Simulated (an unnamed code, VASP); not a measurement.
# GaN: VASP beside the unnamed code

Aim: how closely do two programs agree when they are given the same cell, functional and k mesh? The cell is taken from a series of runs on this material, whose earlier steps may have relaxed, scaled, displaced or heated it; both programs get it as it stands.

Program: the unnamed code. Level of theory: plane waves, with VASP 6.6.1 beside it; PBE. Results are calculated unless marked as measured.

### 1. The structure

The structure is hexagonal, space group P6_3mc (No. 186). Conventional cell: a = 3.180 Å, b = 3.180 Å, c = 5.166 Å, α = 90.00°, β = 90.00°, γ = 120.00°. Nearest to Ga lie 4 N at 1.94 to 1.95 Å. Nearest to N lie 4 Ga at 1.94 to 1.95 Å. Farther neighbours and most contacts between anions are not listed.

As a file:

```
Ga N
1.0
     3.18000    0.00000    0.00000
    -1.59000    2.75396    0.00000
     0.00000    0.00000    5.16600
Ga N
2 2
Direct
  0.33333 0.66667 0.99894
  0.66667 0.33333 0.49894
  0.33333 0.66667 0.37606
  0.66667 0.33333 0.87606
```

### 2. VASP: zone-centre phonons, PBE

Second derivatives magnify differences that forces hide, and they need a tight electronic threshold.

Lines of VASP's logs that name or quote its potential files are left out.

Input file INCAR:

```
SYSTEM = GaN
PREC = Accurate
ENCUT = 600
EDIFF = 1E-08
NELM = 120
ISMEAR = 0
SIGMA = 0.01
LREAL = .FALSE.
ALGO = Normal
GGA = PE
NBANDS = 24
LORBIT = 11
LWAVE = .FALSE.
LCHARG = .FALSE.
ISIF = 2
IBRION = 8
LASPH = .TRUE.
GGA_COMPAT = .FALSE.
EFERMI = MIDGAP
KPAR = 2
```

Input file POSCAR:

```
GaN
1.0
    3.1800000000      0.0000000000      0.0000000000
   -1.5900000000      2.7539607840      0.0000000000
    0.0000000000      0.0000000000      5.1660000000
Ga N
2 2
Direct
    0.3333333334      0.6666666668      0.9989409695
    0.6666666668      0.3333333334      0.4989409695
    0.3333333334      0.6666666668      0.3760590305
    0.6666666668      0.3333333334      0.8760590305
```

Input file KPOINTS:

```
Automatic mesh
0
Gamma
9 9 6
0 0 0
```

Potentials, in the order of the species: Ga_d and N (PBE family, release 64).

On the command line:

```
mpirun -np 2 vasp_std
```

Numbers of over 12 decimals in the logs are rounded to 6 here.

The program printed:

```text
[banner, memory and clock lines left out]
running    2 mpi-ranks, on    1 nodes
 distrk:  each k-point on    1 cores,    2 groups
 distr:  one band on    1 cores,    1 groups

 POSCAR found type information on POSCAR GaN
 POSCAR found :  2 types and       4 ions
 LDA part: xc-table for (Slater+PW92), standard interpolation
 POSCAR, INCAR and KPOINTS ok, starting setup
 FFT: planning ... GRIDC
 FFT: planning ... GRID_SOFT
 FFT: planning ... GRID
 WAVECAR not read
 entering main loop
       N       E                     dE             d eps       ncg     rms          rms(c)
DAV:   1     0.292492933002E+03    0.29249E+03   -0.19817E+04  2448   0.304E+03
DAV:   2     0.754762324594E+01   -0.28495E+03   -0.27232E+03  2560   0.551E+02
DAV:   3    -0.272286279594E+02   -0.34776E+02   -0.34467E+02  2768   0.153E+02
DAV:   4    -0.283216751658E+02   -0.10930E+01   -0.10910E+01  2944   0.306E+01
DAV:   5    -0.283400288241E+02   -0.18354E-01   -0.18350E-01  2736   0.349E+00    0.110E+01
DAV:   6    -0.241844658314E+02    0.41556E+01   -0.12560E+01  3968   0.542E+01    0.301E+00
DAV:   7    -0.243086008433E+02   -0.12414E+00   -0.17151E+00  2472   0.109E+01    0.272E+00
DAV:   8    -0.243074163524E+02    0.11845E-02   -0.20474E-01  3536   0.712E+00    0.806E-01
DAV:   9    -0.242885790886E+02    0.18837E-01   -0.83516E-02  3968   0.498E+00    0.327E-01
DAV:  10    -0.242894505449E+02   -0.87146E-03   -0.48493E-03  2632   0.691E-01    0.131E-01
DAV:  11    -0.242893554484E+02    0.95096E-04   -0.12185E-03  3512   0.625E-01    0.238E-02
DAV:  12    -0.242893686147E+02   -0.13166E-04   -0.12830E-04  2520   0.893E-02    0.161E-02
DAV:  13    -0.242893690089E+02   -0.39425E-06   -0.22740E-05  3720   0.758E-02    0.745E-03
DAV:  14    -0.242893693686E+02   -0.35968E-06   -0.38828E-06  2664   0.177E-02    0.366E-03
DAV:  15    -0.242893693619E+02    0.67066E-08   -0.24646E-07  3440   0.354E-03    0.151E-03
DAV:  16    -0.242893693692E+02   -0.72532E-08   -0.39379E-08  2600   0.208E-03
   1 F= -.24289369E+02 E0= -.24289369E+02  d E =0.000000E+00
 Linear response reoptimize wavefunctions to high precision
DAV:   1    -0.242893693626E+02    0.65193E-08   -0.84657E-09  2672   0.768E-04
DAV:   2    -0.242893693626E+02    0.36380E-10   -0.99657E-11  1392   0.921E-05
 Linear response DOF=           4
 Linear response progress:
  Degree of freedom:   1/  4
       N       E                     dE             d eps       ncg     rms          rms(c)
RMM:   1    -0.162116716458E+00   -0.16212E+00    0.24011E-01 15673   0.794E+00
RMM:   2    -0.160456567213E+00    0.16601E-02   -0.51460E-02 22266   0.163E+00    0.552E-02
RMM:   3    -0.159979072427E+00    0.47749E-03   -0.24664E-03 23437   0.405E-01    0.345E-02
RMM:   4    -0.159707785079E+00    0.27129E-03   -0.94975E-05 24036   0.131E-01    0.520E-03
RMM:   5    -0.159700782113E+00    0.70030E-05   -0.16768E-05 24983   0.436E-02    0.237E-03
RMM:   6    -0.159693070634E+00    0.77115E-05    0.54882E-05 24812   0.169E-02    0.606E-04
RMM:   7    -0.159698548405E+00   -0.54778E-05    0.15646E-05 25488   0.698E-03    0.332E-04
RMM:   8    -0.159700642840E+00   -0.20944E-05    0.86290E-06 25022   0.316E-03    0.316E-05
RMM:   9    -0.159701677188E+00   -0.10343E-05   -0.14441E-06 25648   0.152E-03    0.201E-05
RMM:  10    -0.159701548645E+00    0.12854E-06    0.83033E-07 25401   0.799E-04    0.736E-06
RMM:  11    -0.159701599969E+00   -0.51324E-07   -0.10976E-09 25571   0.451E-04    0.391E-06
RMM:  12    -0.159701606278E+00   -0.63096E-08   -0.27033E-07 25519   0.267E-04    0.325E-06
RMM:  13    -0.159701555897E+00    0.50381E-07    0.19126E-07 25120   0.167E-04    0.165E-06
RMM:  14    -0.159701605776E+00   -0.49879E-07   -0.25517E-07 24845   0.109E-04    0.218E-06
RMM:  15    -0.159701568845E+00    0.36930E-07    0.10722E-07 23776   0.724E-05    0.333E-06
RMM:  16    -0.159701594278E+00   -0.25433E-07   -0.17033E-07 21635   0.501E-05    0.242E-06
RMM:  17    -0.159701579907E+00    0.14371E-07   -0.27518E-08 17024   0.353E-05    0.273E-06
RMM:  18    -0.159701583023E+00   -0.31162E-08   -0.60732E-08 15489   0.258E-05    0.291E-06
 first order change of Fermi-energy  -0.34586E+00
 force on displaced ion       1 direction 1 : -13.477   0.001  -0.000
 Linear response progress:
  Degree of freedom:   2/  4
       N       E                     dE             d eps       ncg     rms          rms(c)
RMM:   1    -0.176458597366E+00   -0.17646E+00    0.26667E-01  3986   0.813E+00
RMM:   2    -0.171801453296E+00    0.46571E-02   -0.40103E-02  5474   0.163E+00    0.873E-02
RMM:   3    -0.172194727977E+00   -0.39327E-03   -0.27232E-03  5903   0.427E-01    0.439E-02
RMM:   4    -0.171870896015E+00    0.32383E-03   -0.44614E-04  5998   0.142E-01    0.191E-02
RMM:   5    -0.171705225605E+00    0.16567E-03    0.27716E-05  6056   0.592E-02    0.503E-03
RMM:   6    -0.171701718619E+00    0.35070E-05    0.13555E-04  5932   0.213E-02    0.312E-03
RMM:   7    -0.171715541047E+00   -0.13822E-04    0.95940E-05  6163   0.822E-03    0.799E-04
RMM:   8    -0.171722808043E+00   -0.72670E-05    0.55723E-05  5943   0.339E-03    0.190E-04
RMM:   9    -0.171726806538E+00   -0.39985E-05    0.28596E-05  6365   0.149E-03    0.708E-05
RMM:  10    -0.171728319764E+00   -0.15132E-05    0.15749E-05  6056   0.642E-04    0.294E-05
RMM:  11    -0.171728705162E+00   -0.38540E-06    0.11866E-05  6320   0.314E-04    0.785E-06
RMM:  12    -0.171729242837E+00   -0.53767E-06    0.66824E-06  5872   0.168E-04    0.287E-06
RMM:  13    -0.171729364208E+00   -0.12137E-06    0.55134E-06  6334   0.930E-05    0.161E-06
RMM:  14    -0.171729410943E+00   -0.46734E-07    0.50502E-06  6264   0.535E-05    0.631E-07
[...]
RMM:  18    -0.171729789917E+00   -0.26825E-07    0.12830E-06  4335   0.116E-05    0.500E-07
RMM:  19    -0.171729822280E+00   -0.32363E-07    0.95774E-07  3940   0.925E-06    0.535E-07
RMM:  20    -0.171729844714E+00   -0.22434E-07    0.73832E-07  3920   0.776E-06    0.537E-07
RMM:  21    -0.171729856386E+00   -0.11671E-07    0.62698E-07  3330   0.664E-06    0.758E-07
RMM:  22    -0.171729865940E+00   -0.95540E-08    0.53319E-07  4867   0.644E-06    0.340E-07
RMM:  23    -0.171729882453E+00   -0.16513E-07    0.36824E-07  3720   0.554E-06    0.270E-07
RMM:  24    -0.171729889820E+00   -0.73669E-08    0.29439E-07  4169   0.530E-06    0.144E-07
RMM:  25    -0.171729895331E+00   -0.55114E-08    0.24038E-07  3514   0.492E-06    0.950E-08
 first order change of Fermi-energy   0.19319E+00
 force on displaced ion       1 direction 3 :   0.000   0.000 -20.412
 Linear response progress:
  Degree of freedom:   3/  4
       N       E                     dE             d eps       ncg     rms          rms(c)
RMM:   1    -0.239619152794E+00   -0.23962E+00    0.11959E-01 28286   0.341E+00
RMM:   2    -0.231559375750E+00    0.80598E-02   -0.16919E-02 20093   0.106E+00    0.138E-01
RMM:   3    -0.232921827261E+00   -0.13625E-02   -0.17621E-03 23007   0.317E-01    0.696E-02
RMM:   4    -0.234385996447E+00   -0.14642E-02   -0.46931E-04 22468   0.141E-01    0.171E-02
RMM:   5    -0.234515777092E+00   -0.12978E-03   -0.26908E-05 23329   0.405E-02    0.331E-03
RMM:   6    -0.234441808204E+00    0.73969E-04   -0.23177E-06 22854   0.116E-02    0.153E-03
RMM:   7    -0.234415184902E+00    0.26623E-04   -0.29653E-07 23187   0.340E-03    0.543E-04
RMM:   8    -0.234421066463E+00   -0.58816E-05   -0.87247E-08 23179   0.107E-03    0.579E-05
RMM:   9    -0.234421416077E+00   -0.34961E-06    0.31838E-08 24127   0.350E-04    0.243E-05
RMM:  10    -0.234420812586E+00    0.60349E-06    0.15969E-08 23745   0.122E-04    0.573E-06
RMM:  11    -0.234420891527E+00   -0.78941E-07   -0.11035E-08 24163   0.407E-05    0.187E-06
RMM:  12    -0.234420876558E+00    0.14969E-07    0.20077E-10 24211   0.169E-05    0.720E-07
RMM:  13    -0.234420882964E+00   -0.64058E-08   -0.15624E-09 22844   0.808E-06    0.187E-07
 first order change of Fermi-energy  -0.20324E+00
 force on displaced ion       3 direction 1 : -13.686   0.000   0.000
 Linear response progress:
  Degree of freedom:   4/  4
       N       E                     dE             d eps       ncg     rms          rms(c)
RMM:   1    -0.249844182898E+00   -0.24984E+00    0.19506E-01  7570   0.340E+00
RMM:   2    -0.246870241985E+00    0.29739E-02   -0.19070E-02  5056   0.114E+00    0.140E-01
RMM:   3    -0.247546095780E+00   -0.67585E-03   -0.24833E-03  5427   0.389E-01    0.657E-02
RMM:   4    -0.248566399247E+00   -0.10203E-02   -0.45516E-04  5683   0.160E-01    0.195E-02
RMM:   5    -0.248767556991E+00   -0.20116E-03   -0.15941E-05  5882   0.473E-02    0.805E-03
RMM:   6    -0.248818696752E+00   -0.51140E-04    0.45334E-05  5927   0.156E-02    0.200E-03
RMM:   7    -0.248817866155E+00    0.83060E-06    0.36953E-07  5500   0.552E-03    0.781E-04
RMM:   8    -0.248812064401E+00    0.58018E-05    0.23690E-06  5666   0.213E-03    0.266E-04
RMM:   9    -0.248811145081E+00    0.91932E-06   -0.11890E-08  5557   0.916E-04    0.453E-05
RMM:  10    -0.248810745604E+00    0.39948E-06    0.71014E-07  5880   0.324E-04    0.179E-05
RMM:  11    -0.248810904948E+00   -0.15934E-06    0.19942E-08  6043   0.119E-04    0.618E-06
RMM:  12    -0.248810942349E+00   -0.37401E-07    0.16631E-07  5681   0.444E-05    0.227E-06
RMM:  13    -0.248810948934E+00   -0.65852E-08   -0.10461E-08  6140   0.189E-05    0.935E-07
 first order change of Fermi-energy  -0.19336E+00
 force on displaced ion       3 direction 3 :   0.000  -0.000 -18.179
 Linear response finished
```

Parts of OUTCAR (step 2):

```text
ion  position               nearest neighbor table
   1  0.333  0.667  0.999-   4 1.94   4 1.94   4 1.94   3 1.95
   2  0.667  0.333  0.499-   3 1.94   3 1.94   3 1.94   4 1.95
   3  0.333  0.667  0.376-   2 1.94   2 1.94   2 1.94   1 1.95
   4  0.667  0.333  0.876-   1 1.94   1 1.94   1 1.94   2 1.95

  LATTYP: Found a hexagonal cell.
 ALAT       =     3.1800000000
 C/A-ratio  =     1.6245283019

 Subroutine GETGRP returns: Found 12 space group operations
 (whereof  6 operations were pure point group operations)

The static configuration has the point symmetry C_3v.
 The point group associated with its full space group is C_6v.

 Found     48 irreducible k-points:

   k-points           NKPTS =     48   k-points in BZ     NKDIM =     48   number of bands    NBANDS=     24

   dimension x,y,z NGX =    28 NGY =   28 NGZ =   42
   dimension x,y,z NGXF=    56 NGYF=   56 NGZF=   84

   ENCUT  =  600.0 eV  44.10 Ry    6.64 a.u.   6.35  6.35 10.32*2*pi/ulx,y,z

   NELECT =      36.0000    total number of electrons

 k-points in reciprocal lattice and weights: Automatic mesh
   0.00000000  0.00000000  0.00000000       0.002
   0.11111111  0.00000000  0.00000000       0.012
   0.22222222  0.00000000  0.00000000       0.012
   0.33333333  0.00000000  0.00000000       0.012
   0.44444444  0.00000000  0.00000000       0.012
   0.11111111  0.11111111  0.00000000       0.012
   0.22222222  0.11111111  0.00000000       0.025
   0.33333333  0.11111111  0.00000000       0.025
   0.44444444  0.11111111  0.00000000       0.012
[...]
0.33333333  0.22222222  0.50000000       0.025
   0.33333333  0.33333333  0.50000000       0.004

 average (electrostatic) potential at core
       1 -63.3807       2 -63.3807       3 -61.9276       4 -61.9276

  Total        1.9462847      1.9462847      2.1888998      0.0000000      0.0000000      0.0000000
  in kB       68.9251416     68.9251416     77.5170426      0.0000000      0.0000000      0.0000000
  external PRESSURE =      71.7891086 kB  Pullay stress =       0.0000000 kB

  energy-cutoff  :      600.00
  volume of cell :       45.24
      direct lattice vectors                 reciprocal lattice vectors
     3.180000000  0.000000000  0.000000000     0.314465409  0.181556688  0.000000000
    -1.590000000  2.753960784  0.000000000     0.000000000  0.363113377  0.000000000
     0.000000000  0.000000000  5.166000000     0.000000000  0.000000000  0.193573364

 POSITION                                       TOTAL-FORCE (eV/Angst)
 -----------------------------------------------------------------------------------
      0.00000      1.83597      5.16053        -0.000000      0.000000      0.000461
      1.59000      0.91799      2.57753         0.000000     -0.000000      0.000461
      0.00000      1.83597      1.94272        -0.000000     -0.000000     -0.000461
      1.59000      0.91799      4.52572         0.000000      0.000000     -0.000461
 -----------------------------------------------------------------------------------
    total drift:                               -0.000000     -0.000000     -0.000322

 Eigenvectors and eigenvalues of the dynamical matrix
 ----------------------------------------------------

   1 f  =   20.653880 THz   129.772157 2PiTHz  688.939290 cm-1    85.417547 meV
             X         Y         Z           dx          dy          dz
      0.000000  1.835974  5.160529     0.000000    0.000000    0.046063
      1.590000  0.917987  2.577529     0.000000    0.000000   -0.046063
      0.000000  1.835974  1.942721     0.000000    0.000000   -0.705605
      1.590000  0.917987  4.525721    -0.000000   -0.000000    0.705605

   2 f  =   16.825451 THz   105.717427 2PiTHz  561.236637 cm-1    69.584443 meV
             X         Y         Z           dx          dy          dz
      0.000000  1.835974  5.160529    -0.246650    0.000000   -0.000000
      1.590000  0.917987  2.577529     0.246650   -0.000000   -0.000000
      0.000000  1.835974  1.942721    -0.662694    0.000001    0.000000
      1.590000  0.917987  4.525721     0.662694   -0.000001    0.000000

   3 f  =   16.825451 THz   105.717427 2PiTHz  561.236637 cm-1    69.584443 meV
             X         Y         Z           dx          dy          dz
      0.000000  1.835974  5.160529    -0.000000   -0.246650   -0.000000
      1.590000  0.917987  2.577529     0.000000    0.246650   -0.000000
      0.000000  1.835974  1.942721    -0.000001   -0.662694    0.000000
      1.590000  0.917987  4.525721     0.000001    0.662694    0.000000

   4 f  =   16.517562 THz   103.782900 2PiTHz  550.966546 cm-1    68.311115 meV
             X         Y         Z           dx          dy          dz
      0.000000  1.835974  5.160529    -0.289283    0.000002   -0.000000
      1.590000  0.917987  2.577529    -0.289283    0.000002   -0.000000
      0.000000  1.835974  1.942721     0.645225   -0.000005    0.000000
      1.590000  0.917987  4.525721     0.645225   -0.000005    0.000000

   5 f  =   16.517562 THz   103.782900 2PiTHz  550.966546 cm-1    68.311115 meV
             X         Y         Z           dx          dy          dz
      0.000000  1.835974  5.160529     0.000002    0.289283    0.000000
      1.590000  0.917987  2.577529     0.000002    0.289283    0.000000
      0.000000  1.835974  1.942721    -0.000005   -0.645225   -0.000000
      1.590000  0.917987  4.525721    -0.000005   -0.645225   -0.000000

   6 f  =   15.859007 THz    99.645077 2PiTHz  528.999520 cm-1    65.587552 meV
             X         Y         Z           dx          dy          dz
      0.000000  1.835974  5.160529    -0.000000   -0.000000    0.289102
      1.590000  0.917987  2.577529    -0.000000   -0.000000    0.289102
      0.000000  1.835974  1.942721     0.000000    0.000000   -0.645306
      1.590000  0.917987  4.525721     0.000000    0.000000   -0.645306

   7 f  =    9.983490 THz    62.728117 2PiTHz  333.013375 cm-1    41.288378 meV
             X         Y         Z           dx          dy          dz
      0.000000  1.835974  5.160529    -0.000000    0.000000    0.705605
      1.590000  0.917987  2.577529    -0.000000    0.000000   -0.705605
      0.000000  1.835974  1.942721    -0.000000   -0.000000    0.046063
      1.590000  0.917987  4.525721     0.000000   -0.000000   -0.046063

   8 f  =    4.045482 THz    25.418512 2PiTHz  134.942747 cm-1    16.730761 meV
             X         Y         Z           dx          dy          dz
      0.000000  1.835974  5.160529     0.662694    0.000004   -0.000000
      1.590000  0.917987  2.577529    -0.662694   -0.000004   -0.000000
      0.000000  1.835974  1.942721    -0.246650   -0.000001   -0.000000
      1.590000  0.917987  4.525721     0.246650    0.000001   -0.000000

   9 f  =    4.045482 THz    25.418512 2PiTHz  134.942747 cm-1    16.730761 meV
             X         Y         Z           dx          dy          dz
      0.000000  1.835974  5.160529    -0.000004    0.662694    0.000000
      1.590000  0.917987  2.577529     0.000004   -0.662694    0.000000
      0.000000  1.835974  1.942721     0.000001   -0.246650    0.000000
      1.590000  0.917987  4.525721    -0.000001    0.246650    0.000000

  10 f/i=    0.001447 THz     0.009093 2PiTHz    0.048272 cm-1     0.005985 meV
             X         Y         Z           dx          dy          dz
      0.000000  1.835974  5.160529    -0.000000    0.000000    0.645306
      1.590000  0.917987  2.577529    -0.000000    0.000000    0.645306
      0.000000  1.835974  1.942721    -0.000000    0.000000    0.289102
      1.590000  0.917987  4.525721    -0.000000    0.000000    0.289102

  11 f/i=    0.003126 THz     0.019639 2PiTHz    0.104262 cm-1     0.012927 meV
             X         Y         Z           dx          dy          dz
      0.000000  1.835974  5.160529    -0.097626    0.637797   -0.000000
      1.590000  0.917987  2.577529    -0.097626    0.637797   -0.000000
      0.000000  1.835974  1.942721    -0.043770    0.285952   -0.000000
      1.590000  0.917987  4.525721    -0.043770    0.285952   -0.000000

  12 f/i=    0.003126 THz     0.019639 2PiTHz    0.104262 cm-1     0.012927 meV
             X         Y         Z           dx          dy          dz
      0.000000  1.835974  5.160529    -0.637797   -0.097626   -0.000000
      1.590000  0.917987  2.577529    -0.637797   -0.097626   -0.000000
      0.000000  1.835974  1.942721    -0.285952   -0.043770   -0.000000
      1.590000  0.917987  4.525721    -0.285952   -0.043770   -0.000000

 ELASTIC MODULI CONTR FROM IONIC RELAXATION (kBar)
 Direction    XX          YY          ZZ          XY          YZ          ZX
 --------------------------------------------------------------------------------
 XX        -677.7675    308.0920    360.6308      0.0000     -0.0000      0.0000
 YY         308.0920   -677.7675    360.6308      0.0000      0.0000     -0.0000
 ZZ         360.6308    360.6308   -703.6147     -0.0000      0.0000     -0.0000
 XY           0.0000      0.0000     -0.0000   -492.9298      0.0000     -0.0000
 YZ          -0.0000      0.0000      0.0000      0.0000   -161.7389      0.0000
 ZX           0.0000     -0.0000     -0.0000     -0.0000      0.0000   -174.4468
 --------------------------------------------------------------------------------
```

The gap is read on the k-mesh alone, so it is an upper bound where the band edges lie off the mesh.

[end of part 1 of 2]

[Lines on the potential files, build, host, timing and source positions are cut from VASP's logs without a mark.]

[Logs are printed without paths, hosts, clocks, repeated set-up lines and the standing remarks that a program may print on its own settings, such as how far it seeks lower states.]

[Hosts, paths, dates, database ids (printed as entryN), source tags and the programs' standing remarks are cut or masked in the printed files.]

[VASP runs that did not converge can be left out without a line of their own.]
